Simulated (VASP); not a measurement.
# TeAs (I4/mmm) in VASP: a series of runs, part 2 of 2

VASP 6.6.1. The steps go on from the part before.

### Step 3. Single point, PBEsol+D3(BJ) (strain -0.1000 x Voigt [1, 1, 0, 0, 0, 0])

INCAR

```
SYSTEM = TeAs
ALGO = Normal ; EDIFF = 1E-6
ENCUT = 520 ; GGA = PS
ISIF = 2 ; ISMEAR = 0
IVDW = 12 ; LASPH = .True.
LCHARG = .False. ; LREAL = .False.
LWAVE = .False. ; NBANDS = 12
NELM = 80 ; PREC = Accurate
SIGMA = 0.15
```

KPOINTS

```
k-points
0
Gamma
  14 14 14
  0 0 0
```

POSCAR

```
TeAs
1.0
    0.0000000000      2.6709003000      2.9676670000
    2.6709003000      0.0000000000      2.9676670000
    2.6709003000      2.6709003000      0.0000000000
Te As
1 1
Direct
    0.5000000000      0.5000000000      0.5000000000
    0.0000000000      0.0000000000      0.0000000000
```

Potentials or basis: VASP PAW PBE potentials, release 64 (Te, As).

The run is started by

```
$ cat potpaw_PBE.64/Te/POTCAR potpaw_PBE.64/As/POTCAR > POTCAR
$ mpirun -np 1 vasp_std > vasp.out
```

OUTCAR:

```text
SYSTEM = TeAs
   EDIFF = 1E-6
   ENCUT = 520
   GGA = PS
   ISIF = 2
   ISMEAR = 0
   IVDW = 12
   LASPH = .True.
   LREAL = .False.
   NELM = 80
   PREC = Accurate
 IVDW          = 12

 ion  position               nearest neighbor table
   1  0.500  0.500  0.500-   2 2.67   2 2.67   2 2.67   2 2.67   2 2.97   2 2.97
   2  0.000  0.000  0.000-   1 2.67   1 2.67   1 2.67   1 2.67   1 2.97   1 2.97

  LATTYP: Found a body centered tetragonal cell.
 ALAT       =     3.7772234280
 C/A-ratio  =     1.5713484026

  Lattice vectors:

 A1 = (  -2.6709003000,   0.0000000000,   2.9676670000)
[... 548 lines left out ...]

 Edisp (eV)   -1.01191

 E8    (eV) :    -0.6712

  FORCE on cell =-STRESS in cart. coord.  units (eV):
  Direction    XX          YY          ZZ          XY          YZ          ZX
  --------------------------------------------------------------------------------------
  -------------------------------------------------------------------------------------
  Total       5.91389     5.91389     0.49021     0.00000    -0.00000     0.00000
  in kB     223.78098   223.78098    18.54960     0.00000    -0.00000     0.00000
  external pressure =      155.37 kB  Pullay stress =        0.00 kB

 VOLUME and BASIS-vectors are now :
 -----------------------------------------------------------------------------
  energy-cutoff  :      520.00
  volume of cell :       42.34
      direct lattice vectors                 reciprocal lattice vectors
     0.000000000  2.670900300  2.967667000    -0.187202795  0.187202795  0.168482515
     2.670900300  0.000000000  2.967667000     0.187202795 -0.187202795  0.168482515
     2.670900300  2.670900300  0.000000000     0.187202795  0.187202795 -0.168482515

 POSITION                                       TOTAL-FORCE (eV/Angst)
 -----------------------------------------------------------------------------------
      2.67090      2.67090      2.96767        -0.000000      0.000000      0.000000
      0.00000      0.00000      0.00000         0.000000     -0.000000      0.000000
 -----------------------------------------------------------------------------------
    total drift:                               -0.000000     -0.000000      0.000000

  FREE ENERGIE OF THE ION-ELECTRON SYSTEM (eV)
  ---------------------------------------------------
  free  energy   TOTEN  =        -8.9501019138 eV

  energy  without entropy=       -8.9411752959  energy(sigma->0) =       -8.94563860
```

OSZICAR:

```text
N       E                     dE             d eps       ncg     rms          rms(c)
DAV:   1     0.304219638020E+02    0.30422E+02   -0.44229E+03  5856   0.740E+02
DAV:   2    -0.634241269414E+01   -0.36764E+02   -0.34730E+02  7820   0.119E+02
DAV:   3    -0.797965022214E+01   -0.16372E+01   -0.16210E+01  7348   0.242E+01
DAV:   4    -0.799362146222E+01   -0.13971E-01   -0.13968E-01  6740   0.274E+00
DAV:   5    -0.799379909798E+01   -0.17764E-03   -0.17763E-03  7336   0.332E-01    0.118E+01
DAV:   6    -0.794644768505E+01    0.47351E-01   -0.94793E-02  6532   0.131E+00    0.705E+00
DAV:   7    -0.793960796645E+01    0.68397E-02   -0.51801E-02  6816   0.104E+00    0.997E-01
DAV:   8    -0.793816693577E+01    0.14410E-02   -0.10345E-02  6404   0.539E-01    0.211E-01
DAV:   9    -0.793819297450E+01   -0.26039E-04   -0.60761E-04  7200   0.166E-01    0.562E-02
DAV:  10    -0.793819168121E+01    0.12933E-05   -0.11534E-05  6784   0.211E-02    0.297E-02
DAV:  11    -0.793819100914E+01    0.67206E-06   -0.51284E-06  6752   0.110E-02
   1 F= -.89501019E+01 E0= -.89456386E+01  d E =-.892662E-02
```

stdout:

```text
POSCAR found type information on POSCAR TeAs
 POSCAR found :  2 types and       2 ions
 scaLAPACK will be used
 -----------------------------------------------------------------------------
|                                                                             |
|                                                                             |
|     You enforced a specific xc type in the INCAR file but a different       |
|     I HOPE YOU KNOW WHAT YOU ARE DOING!                                     |
|                                                                             |
 -----------------------------------------------------------------------------

 LDA part: xc-table for (Slater+PW92), standard interpolation
 POSCAR, INCAR and KPOINTS ok, starting setup
 FFT: planning ... GRIDC
 FFT: planning ... GRID_SOFT
 FFT: planning ... GRID
 WAVECAR not read
 entering main loop
```

Wall time 40 s (1 thread of Intel Xeon 6975P-C (Granite Rapids), shared host); peak memory 0.27 GiB.

What came out:

```
Free energy                : -8.9501 eV
Pressure                   : 15.5 GPa
Band gap on the k mesh     : zero (an odd number of electrons rules out a gap without spin polarisation)
Dispersion energy per atom : -0.506 eV
```

Caveat: the cell differs from its parent crystal (strain -0.1000 x Voigt [1, 1, 0, 0, 0, 0]); the cell stands under pressure; the PAW data sets were made with another functional, which shifts forces and pressure a little; spin-orbit coupling is left out, which moves the levels of the heavy elements.

### Step 4. Single point, PBEsol+D3(BJ) (strain -0.0750 x Voigt [1, 1, 0, 0, 0, 0])

INCAR

```
PREC     = Accurate       # precision mode
ENCUT    = 520            # plane-wave cutoff, eV
EDIFF    = 1E-6           # SCF threshold, eV
ISMEAR   = 0              # smearing method
SIGMA    = 0.15           # smearing width, eV
LREAL    = False          # projectors in reciprocal space
LASPH    = True           # aspherical terms in the spheres
NELM     = 60             # most SCF steps
ALGO     = Normal         # electronic algorithm
ISIF     = 2              # what is computed and relaxed
LWAVE    = False          # write WAVECAR
LCHARG   = False          # write CHGCAR
GGA      = PS             # functional
IVDW     = 12             # dispersion correction
NBANDS   = 12             # bands
```

KPOINTS

```
Automatic mesh
0
Gamma
  14 14 14
```

POSCAR

```
TeAs
1.0
    0.0000000000      2.7450919750      2.9676670000
    2.7450919750      0.0000000000      2.9676670000
    2.7450919750      2.7450919750      0.0000000000
Te As
1 1
Direct
    0.5000000000      0.5000000000      0.5000000000
    0.0000000000      0.0000000000      0.0000000000
```

The run is started by

```
$ cat potpaw_PBE.64/Te/POTCAR potpaw_PBE.64/As/POTCAR > POTCAR
$ mpirun -np 1 vasp_std > vasp.out
```

It took 39 s on 1 thread of Intel Xeon 6975P-C (Granite Rapids), shared host; peak memory 0.29 GiB.

The run converged. Its results:

```yaml
Free_energy: -9.2043 eV
Pressure: 7.9 GPa
Band_gap_on_the_k_mesh: zero (an odd number of electrons rules out a gap without spin polarisation)
Dispersion_energy_per_atom: -0.478 eV
```

Stress tensor (GPa, compression positive):
```
12.32  0.00  0.00
 0.00 12.32  0.00
 0.00  0.00 -0.89
```

Levels at points of the mesh, in eV from the Fermi level:
```csv
k point,band 3,band 4,band 5,band 6,band 7,band 8
"(0.00, 0.00, 0.00)",-3.46,-3.46,-2.07,1.09,3.52,3.52
"(0.50, 0.00, 0.00)",-2.31,-1.89,-1.81,-1.53,-1.01,-0.29
"(0.50, 0.50, 0.00)",-7.59,-5.16,-5.16,1.44,5.20,5.20
"(0.50, 0.00, 0.50)",-7.86,-5.99,-4.73,1.30,3.66,6.10
```

Caveat: the cell differs from its parent crystal (strain -0.0750 x Voigt [1, 1, 0, 0, 0, 0]); the cell stands under pressure; the PAW data sets were made with another functional, which shifts forces and pressure a little; spin-orbit coupling is left out, which moves the levels of the heavy elements.

### Step 5. The runs side by side

```tsv
cell	gap on the mesh (eV)	pressure (GPa)
a = 4.412, b = 4.412, c = 4.617 Å, angles 58.5, 58.5, 63.1°, 2 atoms	none	-10.8
a = 3.993, b = 3.993, c = 3.777 Å, angles 61.8, 61.8, 56.5°, 2 atoms	none	15.5
a = 4.043, b = 4.043, c = 3.882 Å, angles 61.3, 61.3, 57.4°, 2 atoms	none	7.9
```

Alike in all rows: task single point; level PBEsol+D3(BJ); potentials or basis VASP PAW PBE potentials, release 64 (Te, As); no spin polarisation; k mesh 14 × 14 × 14; cutoff (eV) 520; smearing gaussian 0.15 eV.

Caveats: the PAW data sets were made with another functional, which shifts forces and pressure a little; spin-orbit coupling is left out, which moves the levels of the heavy elements; the cell stands under pressure (at least some runs); the cell stands under tension (at least some runs).

Total energies depend on the potentials used, so only differences within one code and one set of settings carry meaning.
